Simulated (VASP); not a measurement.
# Mo in VASP: notebook

Runs on Mo. Level: PBE. Tasks: single point, relaxation of the atoms.

All numbers are computed with VASP 6.6.1; they aren't measurements. Logs are shortened: lines on timing, memory, paths and dates and some standing lists are left out, and cuts for length are marked.

### 1 The cell of the first run

The cell holds a slab with vacuum, 4 atoms: a = 3.160 Å, b = 3.160 Å, c = 18.741 Å, α = 90.00°, β = 90.00°, γ = 90.00°.

### 2 Single point, PBE

INCAR reads:

```
PREC = Accurate ; ENCUT = 520
EDIFF = 1E-6 ; ISMEAR = 0
SIGMA = 0.1 ; LREAL = False
LASPH = True ; NELM = 60
ALGO = Normal ; ISIF = 2
LWAVE = False ; LCHARG = False
LDIPOL = True ; IDIPOL = 3
DIPOL = 0.5 0.5 0.499 ; GGA = PE
NBANDS = 36
```

KPOINTS reads:

```
Automatic mesh
0
Gamma
  9 9 1
```

POSCAR reads:

```
Mo
1.0
    3.1604678740      0.0000000000      0.0000000000
    0.0000000000      3.1604678740      0.0000000000
    0.0000000000      0.0000000000     18.7407018110
Mo
4
Direct
    0.5000000000      0.5000000000      0.3735185625
    0.0000000000      0.0000000000      0.4578395208
    0.5000000000      0.5000000000      0.5448670261
    0.0000000000      0.0000000000      0.6183540826
```

Potentials or basis: VASP PAW PBE potentials, release 64 (Mo_sv).

Command:

```console
$ cat potpaw_PBE.64/Mo_sv/POTCAR > POTCAR
$ mpirun -np 1 vasp_std > vasp.out
```

OUTCAR:

```text
PREC = Accurate
   ENCUT = 520
   EDIFF = 1E-6
   ISMEAR = 0
   LREAL = False
   LASPH = True
   NELM = 60
   ISIF = 2
   GGA = PE

 ion  position               nearest neighbor table
   1  0.500  0.500  0.374-   2 2.74   2 2.74   2 2.74   2 2.74   3 3.21
   2  0.000  0.000  0.458-   1 2.74   1 2.74   1 2.74   1 2.74   3 2.77   3 2.77   3 2.77   3 2.77
                             4 3.01
   3  0.500  0.500  0.545-   4 2.63   4 2.63   4 2.63   4 2.63   2 2.77   2 2.77   2 2.77   2 2.77
                             1 3.21
   4  0.000  0.000  0.618-   3 2.63   3 2.63   3 2.63   3 2.63   2 3.01

  LATTYP: Found a simple tetragonal cell.
 ALAT       =     3.1604678740
 C/A-ratio  =     5.9297238758

  Lattice vectors:

 A1 = (   3.1604678740,   0.0000000000,   0.0000000000)
 A2 = (   0.0000000000,   3.1604678740,   0.0000000000)
 A3 = (   0.0000000000,   0.0000000000,  18.7407018110)

Analysis of symmetry for initial positions (statically):
=====================================================================
 Subroutine PRICEL returns:
 Original cell was already a primitive cell.

 Routine SETGRP: Setting up the symmetry group for a
 simple tetragonal supercell.

 Subroutine GETGRP returns: Found  8 space group operations
 (whereof  8 operations were pure point group operations)
 out of a pool of 16 trial point group operations.

The static configuration has the point symmetry C_4v.

Analysis of symmetry for dynamics (positions and initial velocities):
=====================================================================
 Subroutine PRICEL returns:
 Original cell was already a primitive cell.

 Routine SETGRP: Setting up the symmetry group for a
 simple tetragonal supercell.

 Subroutine GETGRP returns: Found  8 space group operations
 (whereof  8 operations were pure point group operations)
 out of a pool of 16 trial point group operations.

The dynamic configuration has the point symmetry C_4v.

 Subroutine INISYM returns: Found  8 space group operations
 (whereof  8 operations are pure point group operations),
 and found     1 'primitive' translations

----------------------------------------------------------------------------------------

                                     Primitive cell

  volume of cell :     187.1926

  direct lattice vectors                    reciprocal lattice vectors
     3.160467874  0.000000000  0.000000000     0.316408848  0.000000000  0.000000000
     0.000000000  3.160467874  0.000000000     0.000000000  0.316408848  0.000000000
     0.000000000  0.000000000 18.740701811     0.000000000  0.000000000  0.053359795

  length of vectors
     3.160467874  3.160467874 18.740701811     0.316408848  0.316408848  0.053359795

  position of ions in fractional coordinates (direct lattice)
     0.500000000  0.500000000  0.373518563
     0.000000000  0.000000000  0.457839521
     0.500000000  0.500000000  0.544867026
     0.000000000  0.000000000  0.618354083

  ion indices of the primitive-cell ions
   primitive index   ion index
                 1           1
                 2           2
                 3           3
                 4           4

----------------------------------------------------------------------------------------

 KPOINTS: Automatic mesh

Automatic generation of k-mesh.
 Grid dimensions read from file:
 generate k-points for:    9    9    1

 Generating k-lattice:

  Cartesian coordinates                     Fractional coordinates (reciprocal lattice)
     0.035156539  0.000000000  0.000000000     0.111111111  0.000000000  0.000000000
     0.000000000  0.035156539  0.000000000     0.000000000  0.111111111  0.000000000
     0.000000000  0.000000000  0.053359795     0.000000000  0.000000000  1.000000000

  Length of vectors
     0.035156539  0.035156539  0.053359795

  Shift w.r.t. Gamma in fractional coordinates (k-lattice)
     0.000000000  0.000000000  0.000000000

 Subroutine IBZKPT returns following result:
 ===========================================

 Found     15 irreducible k-points:

 Following reciprocal coordinates:
            Coordinates               Weight
  0.000000  0.000000  0.000000      1.000000
  0.111111  0.000000  0.000000      4.000000
  0.222222  0.000000  0.000000      4.000000
  0.333333  0.000000  0.000000      4.000000
  0.444444  0.000000  0.000000      4.000000
  0.111111  0.111111  0.000000      4.000000
  0.222222  0.111111  0.000000      8.000000
  0.333333  0.111111  0.000000      8.000000
  0.444444  0.111111  0.000000      8.000000
  0.222222  0.222222  0.000000      4.000000
  0.333333  0.222222  0.000000      8.000000
  0.444444  0.222222  0.000000      8.000000
  0.333333  0.333333  0.000000      4.000000
  0.444444  0.333333  0.000000      8.000000
  0.444444  0.444444  0.000000      4.000000
   k-points           NKPTS =     15   k-points in BZ     NKDIM =     15   number of bands    NBANDS=     36
   number of dos      NEDOS =    301   number of ions     NIONS =      4
   total plane-waves  NPLWV =  80640
   dimension x,y,z NGX =    24 NGY =   24 NGZ =  140
   dimension x,y,z NGXF=    48 NGYF=   48 NGZF=  280
   ions per type =               4
   NGX,Y,Z   is equivalent  to a cutoff of  12.62, 12.62, 12.42 a.u.
   NGXF,Y,Z  is equivalent  to a cutoff of  25.25, 25.25, 24.84 a.u.
 SYSTEM =  unknown system
   PREC   = accura    normal or accurate (medium, high low for compatibility)
   ISTART =      0    job   : 0-new  1-cont  2-samecut
   ICHARG =      2    charge: 1-file 2-atom 10-const
   ISPIN  =      1    spin polarized calculation?
   LNONCOLLINEAR =      F non collinear calculations
   LSORBIT =      F    spin-orbit coupling
   LASPH  =      T    aspherical Exc in radial PAW
   ENCUT  =  520.0 eV  38.22 Ry    6.18 a.u.   5.88  5.88 34.85*2*pi/ulx,y,z
   NELM   =     60;   NELMIN=  2; NELMDL= -5     # of ELM steps
   EDIFF  = 0.1E-05   stopping-criterion for ELM
   LREAL  =      F    real-space projection
   EDIFFG = 0.1E-04   stopping-criterion for IOM
   NSW    =      0    number of steps for IOM
   IBRION =     -1    ionic relax: 0-MD 1-quasi-New 2-CG
   NFREE  =      0    steps in history (QN), initial steepest desc. (CG)
   ISIF   =      2    stress and relaxation
   ISYM   =      2    0-nonsym 1-usesym 2-fastsym
   POTIM  = 0.5000    time-step for ionic-motion
   TEBEG  =    0.0;   TEEND  =   0.0 temperature during run
   PSTRESS=    0.0 pullay stress
   NELECT =      56.0000    total number of electrons
   NUPDOWN=      -1.0000    fix difference up-down
   EMIN   =  10.00;   EMAX   =-10.00  energy-range for DOS
   EFERMI =   0.00;   METHOD = LEGACY
   ISMEAR =     0;   SIGMA  =   0.10  broadening in eV -4-tet -1-fermi 0-gaus
   EFERMI_NEDOS =   21; number of points for ismear=-14 and -15
   IALGO  =     38    algorithm
   IMIX   =      4    mixing-type and parameters
     AMIX     =   0.40;   BMIX     =  1.00
     AMIX_MAG =   1.60;   BMIX_MAG =  1.00
  volume/ion in A,a.u.               =      46.80       315.81
  Fermi-wavevector in a.u.,A,eV,Ry     =   1.094900  2.069062 16.310760  1.198807
  Thomas-Fermi vector in A             =   2.231214
   LORBIT       =      0    0 simple, 1 ext, 2 COOP (PROOUT), +10 PAW based schemes
   GGA     = PE    functional components
   LHFCALC =     F    Hartree Fock is set to
   AEXX    =    0.0000 exact exchange contribution
   IVDW    =     0    specifies the selected vdW correction
   LEPSILON=     F    determine dielectric tensor
   LRPA    =     F    only Hartree local field effects (RPA)
 non-spin polarized calculation
 Gauss-broadening in eV      SIGMA  =   0.10
  energy-cutoff  :      520.00
  volume of cell :      187.19
 maximum number of plane-waves:      5088
 NGX is ok and might be reduce to    24
   NGX = 11   NGY = 11   NGZ = 69

 dipolmoment           0.000000      0.000000      0.000068 electrons x Angstroem

 number of electron      56.0000005 magnetization

 dipolmoment           0.000000      0.000000     -0.001998 electrons x Angstroem

 Free energy of the ion-electron system (eV)
  ---------------------------------------------------
  ext. energy  EPLUGINS =         0.00000000
  ---------------------------------------------------
  free energy    TOTEN  =       -39.57102422 eV

  energy without entropy =      -39.54736256  energy(sigma->0) =      -39.55919339

 E-fermi :   1.6686     XC(G=0):  -5.6850

 val. band max:        1.6446738074   @ k =   0.3333   0.0000   0.0000
 cond. band min:       1.6700001771   @ k =   0.1111   0.0000   0.0000
 fundamental gap:      0.0253263696
 Fermi energy:         1.6686294515

 k-point     1 :       0.0000    0.0000    0.0000
  band No.  band energies     occupation
      1     -59.2765      2.00000
      2     -59.1053      2.00000
      3     -58.8722      2.00000
      4     -58.7376      2.00000
      5     -33.5157      2.00000
      6     -33.4717      2.00000
[... 28 lines left out ...]
     35       4.0217      0.00000
     36       4.2640      0.00000

 k-point     2 :       0.1111    0.0000    0.0000
  band No.  band energies     occupation
      1     -59.2641      2.00000
      2     -59.1002      2.00000
      3     -58.8744      2.00000
      4     -58.7441      2.00000
      5     -33.5762      2.00000
      6     -33.5154      2.00000
[... 28 lines left out ...]
     35       3.8446      0.00000
     36       3.8628      0.00000

 k-point     3 :       0.2222    0.0000    0.0000
  band No.  band energies     occupation
      1     -59.2301      2.00000
      2     -59.0881      2.00000
      3     -58.8807      2.00000
      4     -58.7620      2.00000
      5     -33.6940      2.00000
      6     -33.6120      2.00000
[... 28 lines left out ...]
     35       3.7593      0.00000
     36       3.8756      0.00000

 k-point     4 :       0.3333    0.0000    0.0000
  band No.  band energies     occupation
      1     -59.1838      2.00000
      2     -59.0778      2.00000
      3     -58.8892      2.00000
      4     -58.7851      2.00000
      5     -33.7946      2.00000
      6     -33.7256      2.00000
[... 28 lines left out ...]
     35       3.6911      0.00000
     36       4.0537      0.00000

 k-point     5 :       0.4444    0.0000    0.0000
  band No.  band energies     occupation
      1     -59.1427      2.00000
      2     -59.0791      2.00000
      3     -58.8953      2.00000
      4     -58.8026      2.00000
      5     -33.8508      2.00000
      6     -33.7954      2.00000
[... 304 lines left out ...]
 k-point    13 :       0.3333    0.3333    0.0000
  band No.  band energies     occupation
      1     -59.1386      2.00000
      2     -59.0661      2.00000
      3     -58.8837      2.00000
      4     -58.7884      2.00000
      5     -33.7739      2.00000
      6     -33.7041      2.00000
[... 28 lines left out ...]
     35       3.9477      0.00000
     36       4.3083      0.00000

 k-point    14 :       0.4444    0.3333    0.0000
  band No.  band energies     occupation
      1     -59.1226      2.00000
      2     -59.0651      2.00000
      3     -58.8820      2.00000
      4     -58.7898      2.00000
      5     -33.8202      2.00000
      6     -33.7679      2.00000
[... 28 lines left out ...]
     35       4.4295      0.00000
     36       4.4659      0.00000

 k-point    15 :       0.4444    0.4444    0.0000
  band No.  band energies     occupation
      1     -59.1166      2.00000
      2     -59.0611      2.00000
      3     -58.8781      2.00000
      4     -58.7860      2.00000
      5     -33.8599      2.00000
      6     -33.8479      2.00000
[... 28 lines left out ...]
     35       4.4390      0.00000
     36       4.5257      0.00000

------------------------ aborting loop because EDIFF is reached ----------------------------------------

 vacuum level on the upper side and lower side of the slab       (xc-potential included)        -0.026         0.008

  FORCE on cell =-STRESS in cart. coord.  units (eV):
  Direction    XX          YY          ZZ          XY          YZ          ZX
  --------------------------------------------------------------------------------------
  -------------------------------------------------------------------------------------
  Total       -5.4824350     -5.4824350     -2.5295576      0.0000000      0.0000000      0.0000000
  in kB      -46.9240470    -46.9240470    -21.6504312      0.0000000      0.0000000      0.0000000
  external PRESSURE =     -38.4995084 kB  Pullay stress =       0.0000000 kB

 VOLUME and BASIS-vectors are now :
 -----------------------------------------------------------------------------
  energy-cutoff  :      520.00
  volume of cell :      187.19
      direct lattice vectors                 reciprocal lattice vectors
     3.160467874  0.000000000  0.000000000     0.316408848  0.000000000  0.000000000
     0.000000000  3.160467874  0.000000000     0.000000000  0.316408848  0.000000000
     0.000000000  0.000000000 18.740701811     0.000000000  0.000000000  0.053359795

 POSITION                                       TOTAL-FORCE (eV/Angst)
 -----------------------------------------------------------------------------------
      1.58023      1.58023      7.00000         0.000000     -0.000000      1.644814
      0.00000      0.00000      8.58023        -0.000000     -0.000000     -1.672708
      1.58023      1.58023     10.21119        -0.000000      0.000000     -0.009639
      0.00000      0.00000     11.58839        -0.000000     -0.000000      0.037533
 -----------------------------------------------------------------------------------
    total drift:                                0.000000     -0.000000     -0.000810

  FREE ENERGIE OF THE ION-ELECTRON SYSTEM (eV)
  ---------------------------------------------------
  free  energy   TOTEN  =       -39.5710242172 eV

  energy  without entropy=      -39.5473625618  energy(sigma->0) =      -39.55919339

 vacuum level on the upper side and lower side of the slab         5.471         5.508
```

It took 4.7 min on 1 thread of AMD EPYC 7R43 (Zen 3), shared host; peak memory 0.25 GiB.

Results:

```
Free energy            : -39.5710 eV
Largest force          : 1.673 eV/Å
Band gap on the k mesh : zero (band 28 reaches 3.03 eV, above the bottom of band 29 at 1.42 eV)
```

Forces on the atoms (eV/Å):
```
Mo   0.000  0.000  1.645
Mo   0.000  0.000 -1.673
Mo   0.000  0.000 -0.010
Mo   0.000  0.000  0.038
```

### 3 Relaxation of the atoms, PBE

INCAR reads:

```
PREC = Accurate
ENCUT = 520
EDIFF = 1E-6
ISMEAR = 0
SIGMA = 0.1
LREAL = F
LASPH = T
NELM = 100
ALGO = Normal
ISIF = 2
LWAVE = F
LCHARG = F
LDIPOL = T
IDIPOL = 3
DIPOL = 0.5 0.5 0.500
GGA = PE
IBRION = 2
NSW = 70
EDIFFG = -0.03
LUSENCCL = F
```

KPOINTS reads:

```
regular mesh
0
Gamma
  9 9 1
```

POSCAR reads:

```
Mo
1.0
    3.1604678740      0.0000000000      0.0000000000
    0.0000000000      3.1604678740      0.0000000000
    0.0000000000      0.0000000000     18.7407018110
Mo
4
Selective dynamics
Direct
    0.5000000000      0.5000000000      0.3735185625  F F F
    0.0000000000      0.0000000000      0.4578395208  F F F
    0.5000000000      0.5000000000      0.5421604792  T T T
    0.0000000000      0.0000000000      0.6264814375  T T T
```

Potentials or basis: VASP PAW PBE potentials, release 64 (Mo_sv).

Command:

```console
$ cat potpaw_PBE.64/Mo_sv/POTCAR > POTCAR
$ mpirun -np 1 vasp_std > vasp.out
```

It took 6.5 min on 1 × NVIDIA H100 80GB with 1 thread of Intel Xeon Platinum 8481C at 2.70GHz (Sapphire Rapids), shared host; peak memory 1.4 GiB.

Results (log left out):

```
Free energy               : -39.5711 eV
Energy gained by relaxing : 46.7 meV/atom
Ionic steps               : 9
Band gap on the k mesh    : zero (band 28 reaches 3.03 eV, above the bottom of band 29 at 1.42 eV)
```

The path:
| step | energy change (eV) | largest force on free atoms (eV/Å) | pressure (GPa) |
| --- | --- | --- | --- |
| 1 | 0.0000 | 1.6476 | -5.80 |
| 2 | -0.1687 | 0.6061 | -4.81 |
| 3 | -0.1777 | 0.2118 | -4.49 |
| 4 | -0.1777 | 0.2381 | -4.46 |
| 5 | -0.1814 | 0.2051 | -4.32 |
| 6 | -0.1867 | 0.0977 | -3.89 |
| 7 | -0.1867 | 0.0863 | -3.86 |
| 8 | -0.1867 | 0.0817 | -3.95 |
| 9 | -0.1870 | 0.0009 | -3.90 |

Final structure:
```xyz
4
Lattice="3.1605 0.0000 0.0000 0.0000 3.1605 0.0000 0.0000 0.0000 18.7407" Properties=species:S:1:pos:R:3 pbc="T T T"
Mo    1.5802    1.5802    7.0000
Mo    0.0000    0.0000    8.5802
Mo    1.5802    1.5802   10.2130
Mo    0.0000    0.0000   11.5925
```

Levels at points of the mesh, in eV from the Fermi level:
| k point | band 25 | band 26 | band 27 | band 28 | band 29 | band 30 | band 31 | band 32 |
| --- | --- | --- | --- | --- | --- | --- | --- | --- |
| (0.00, 0.00, 0.00) | -0.84 | -0.67 | -0.30 | -0.30 | -0.12 | 0.10 | 0.50 | 0.97 |
